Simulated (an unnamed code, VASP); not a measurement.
# Cross-check of GaAs between VASP and the unnamed code, part 2 of 2

Wanted: the spread between two codes on one cell, functional and k mesh. The cell is taken from a series of runs on this material, whose earlier steps may have relaxed, scaled, displaced or heated it; both programs get it as it stands.

VASP 6.6.1 and the unnamed code.

So far: Set-up; VASP: zone-centre phonons, PBE, pair 1; the unnamed code: zone-centre phonons, PBE, pair 1.

### 4. Differences

Known differences besides the potentials themselves: the data sets hold 28 valence electrons in the unnamed code (on its PAW soft_1 files) and 18 in VASP; the cutoff is 420 eV in the unnamed code and 500 eV in VASP. Total energies have different zeros and are not compared.

Compared:

```tsv
quantity	unnamed code	VASP	difference
optical mode 1 to 2 (cm⁻¹)	239.5	240.3	-0.35 %
optical mode 3 (cm⁻¹)	241.0	242.0	-0.44 %
```

Modes are paired by rising frequency, not by their patterns, so a pair may set unlike modes beside each other; they are those without the splitting of longitudinal modes.

### 5. The unnamed code: zone-centre phonons, PBE, pair 2

Second derivatives magnify differences that forces hide, and they need a tight electronic threshold. The cell compared in this pair holds 49.54 Å³, against 49.04 Å³ for the pair before.

The cell is taken from a series of runs on this material, whose earlier steps may have relaxed, scaled, displaced or heated it; both programs get it as it stands.

File input.yaml:

```yaml
crystal:
  lattice:
    - [0.0, 2.9878650676, 2.7748691872]
    - [2.9878650676, 0.0, 2.7748691872]
    - [2.9878650676, 2.9878650676, 0.0]
  atoms:
    - { symbol: Ga, position: [0.0, 0.0, 0.0] }
    - { symbol: As, position: [0.75, 0.75, 0.75] }
kpoints:
  mp_grid: { grid: [12, 12, 12] }
hamiltonian:
  xc: pbe
  pseudopotentials: { kind: paw, paw: { folder: soft_1 } }
scf:
  occupations: { method: gaussian, width: 0.02 }
output:
  eigenvalues: true
phonons:
  method: dfpt
```

Run with:

```
$ dft run input.yaml --threads 4 --pin off --max-ram 10240MiB --backend cpu --events-out ev --progress --plain --runs-dir out
```

Numbers of over 12 decimals in the logs are rounded to 6 here.

Log:

```text
[...]
Crystal: 2 atoms, lattice volume = 49.544 Å³
Basis set: ecut = 420 eV, 949 PW (Γ), exchange–correlation on 60×60×60 points (8 copies of the dense FFT grid, shifted against one another)
Bands: 18, of which v1, the nominal top of the filled ones, is band 14 counted from 1 (13 counted from 0)
Symmetry: 8 space group operations
k-points: 280 of 1728 (irreducible under 4 space group operations, time reversal used)
[...]
k-point 1: bands = [... 10 lower, -5.2690, 5.3711, 6.5269, 6.7827, 7.6583, 10.4136, 10.7011, 10.7467]
  k-point 2: bands = [... 10 lower, -5.0617, 4.0424, 6.2660, 6.5854, 8.0072, 10.7663, 10.9990, 11.3423]
  k-point 279: bands = [... 10 lower, -3.0859, 0.6229, 4.1072, 4.1072, 8.0271, 8.1456, 16.2282, 16.2282]
[...]
ASR residual: 1.333e-5 → 0.000e0 eV/Å²; symmetrization residual: 7.997e-6 eV/Å²
  ASR residual per site (eV/Å²): 8.26e-6 1.33e-5
  Γ frequencies (cm⁻¹): 0.00 0.00 0.00 235.57 235.57 237.47
[...]
[key lines of the parts left out:]
SCF converged after 10 iterations
Free energy (F): -8639.827922 eV
Fermi energy:    6.885681 eV
```

Wall time 35 s (4 threads of Arm Neoverse V1, shared host); peak memory 1 GiB.

### 6. VASP: zone-centre phonons, PBE, pair 2

The same cell, functional, mesh and smearing now go to VASP, with its own data sets.

File INCAR:

```
SYSTEM = GaAs
PREC = Accurate
ENCUT = 500
EDIFF = 1E-08
NELM = 120
ISMEAR = 0
SIGMA = 0.02
LREAL = .FALSE.
ALGO = Normal
GGA = PE
NBANDS = 15
LORBIT = 11
LWAVE = .FALSE.
LCHARG = .FALSE.
ISIF = 2
IBRION = 8
LASPH = .TRUE.
GGA_COMPAT = .FALSE.
EFERMI = MIDGAP
KPAR = 2
```

File POSCAR:

```
GaAs
1.0
    0.0000000000      2.9878650676      2.7748691872
    2.9878650676      0.0000000000      2.7748691872
    2.9878650676      2.9878650676      0.0000000000
Ga As
1 1
Direct
    0.0000000000      0.0000000000      0.0000000000
    0.7500000000      0.7500000000      0.7500000000
```

File KPOINTS:

```
Automatic mesh
0
Gamma
12 12 12
0 0 0
```

The projector-augmented-wave data sets are Ga_d and As (PBE family, release 64).

Run with:

```
$ mpirun -np 2 vasp_std
```

Log:

```text
[... set-up lines as in an earlier step ...]
 entering main loop
       N       E                     dE             d eps       ncg     rms          rms(c)
DAV:   1     0.822440583045E+02    0.82244E+02   -0.88184E+03  4922   0.156E+03
DAV:   2    -0.176215071301E+01   -0.84006E+02   -0.80357E+02  5527   0.311E+02
DAV:   3    -0.826959148624E+01   -0.65074E+01   -0.64829E+01  6024   0.690E+01
DAV:   4    -0.837441492820E+01   -0.10482E+00   -0.10480E+00  5846   0.990E+00
[...]
DAV:  12    -0.823298993484E+01   -0.37259E-06   -0.13140E-06  6115   0.147E-02    0.183E-03
DAV:  13    -0.823299038882E+01   -0.45398E-06   -0.53596E-07  5961   0.547E-03    0.565E-04
DAV:  14    -0.823299039316E+01   -0.43410E-08   -0.11527E-08  4896   0.117E-03
   1 F= -.82329904E+01 E0= -.82329904E+01  d E =-.478159E-15
 Linear response reoptimize wavefunctions to high precision
DAV:   1    -0.823299041992E+01   -0.26756E-07   -0.39983E-09  5942   0.540E-04
DAV:   2    -0.823299041992E+01   -0.36380E-11   -0.90793E-11  3852   0.744E-05
 Linear response DOF=           4
 Linear response progress:
[...]
RMM:   9    -0.438894694827E-01    0.92668E-07   -0.14381E-08 28157   0.299E-04    0.791E-06
RMM:  10    -0.438893996903E-01    0.69792E-07   -0.13272E-08 29205   0.112E-04    0.374E-06
RMM:  11    -0.438894049495E-01   -0.52592E-08   -0.13553E-08 28667   0.441E-05    0.167E-06
 first order change of Fermi-energy   0.15101E-03
 force on displaced ion       2 direction 1 :  -7.424  -0.000  -0.000
 Linear response progress:
  Degree of freedom:   4/  4
       N       E                     dE             d eps       ncg     rms          rms(c)
RMM:   1    -0.440152706547E-01   -0.44015E-01    0.62497E-02 18123   0.132E+00
RMM:   2    -0.434299447729E-01    0.58533E-03   -0.33632E-03 14983   0.318E-01    0.719E-02
RMM:   3    -0.433837339786E-01    0.46211E-04   -0.26949E-04 17011   0.105E-01    0.411E-02
RMM:   4    -0.435686714608E-01   -0.18494E-03   -0.47128E-05 16756   0.502E-02    0.414E-03
[...]
RMM:  10    -0.435756037728E-01    0.65067E-07   -0.60377E-10 16673   0.111E-04    0.396E-06
RMM:  11    -0.435756155087E-01   -0.11736E-07   -0.48236E-11 16667   0.443E-05    0.150E-06
RMM:  12    -0.435756157544E-01   -0.24566E-09   -0.69409E-11 16774   0.193E-05    0.563E-07
 first order change of Fermi-energy   0.84877E-03
 force on displaced ion       2 direction 3 :   0.000   0.000  -7.546
 Linear response finished
```

Parts of OUTCAR (step 6):

```text
  Total       -1.0812902     -1.0812902      0.0373749      0.0000000     -0.0000000      0.0000000
  in kB      -34.9670007    -34.9670007      1.2086373      0.0000000     -0.0000000      0.0000000
  external PRESSURE =     -22.9084547 kB  Pullay stress =       0.0000000 kB

 POSITION                                       TOTAL-FORCE (eV/Angst)
 -----------------------------------------------------------------------------------
      0.00000      0.00000      0.00000         0.000000      0.000000      0.000000
      4.48180      4.48180      4.16230        -0.000000     -0.000000      0.000000
 -----------------------------------------------------------------------------------
    total drift:                               -0.000002     -0.000002     -0.000008

[... 1 part as in an earlier step ...]

[... 1 further part left out ...]
```

### 7. Side by side

What differs besides the data sets and the points named for the pairs above, as far as they apply: the data sets hold 28 valence electrons in the unnamed code (on its PAW soft_1 files) and 18 in VASP. Total energies have different zeros and are not compared.

Compared:

```tsv
quantity	unnamed code	VASP	difference
optical mode 1 to 2 (cm⁻¹)	235.6	236.5	-0.39 %
optical mode 3 (cm⁻¹)	237.5	238.5	-0.43 %
```

Modes are paired by rising frequency, not by their patterns, so a pair may set unlike modes beside each other; they are those without the splitting of longitudinal modes.

### 8. What came out

| Quantity | Value |
| --- | --- |
| r.m.s. difference of the optical zone-centre modes, each program's sorted by frequency (zone-centre phonons, PBE, pair 1) | 0.92 cm⁻¹ |
| r.m.s. difference of the optical zone-centre modes, each program's sorted by frequency (zone-centre phonons, PBE, pair 2) | 0.96 cm⁻¹ |

In words: The r.m.s. difference of the optical zone-centre modes, each program's sorted by frequency is 0.92 cm⁻¹ (zone-centre phonons, PBE, pair 1). The data sets hold unlike numbers of valence electrons (28 in the unnamed code and 18 in VASP), so part of the differences may come from the potentials. How closely two codes agree says nothing of how well the functional describes the real material.

[Lines on the potential files, build, host, timing and source positions are cut from VASP's logs without a mark.]

[Logs are printed without paths, hosts, clocks, repeated set-up lines and the standing remarks that a program may print on its own settings, such as how far it seeks lower states.]

[Hosts, paths, dates, database ids (printed as entryN), source tags and the programs' standing remarks are cut or masked in the printed files.]

[VASP runs that did not converge can be left out without a line of their own.]
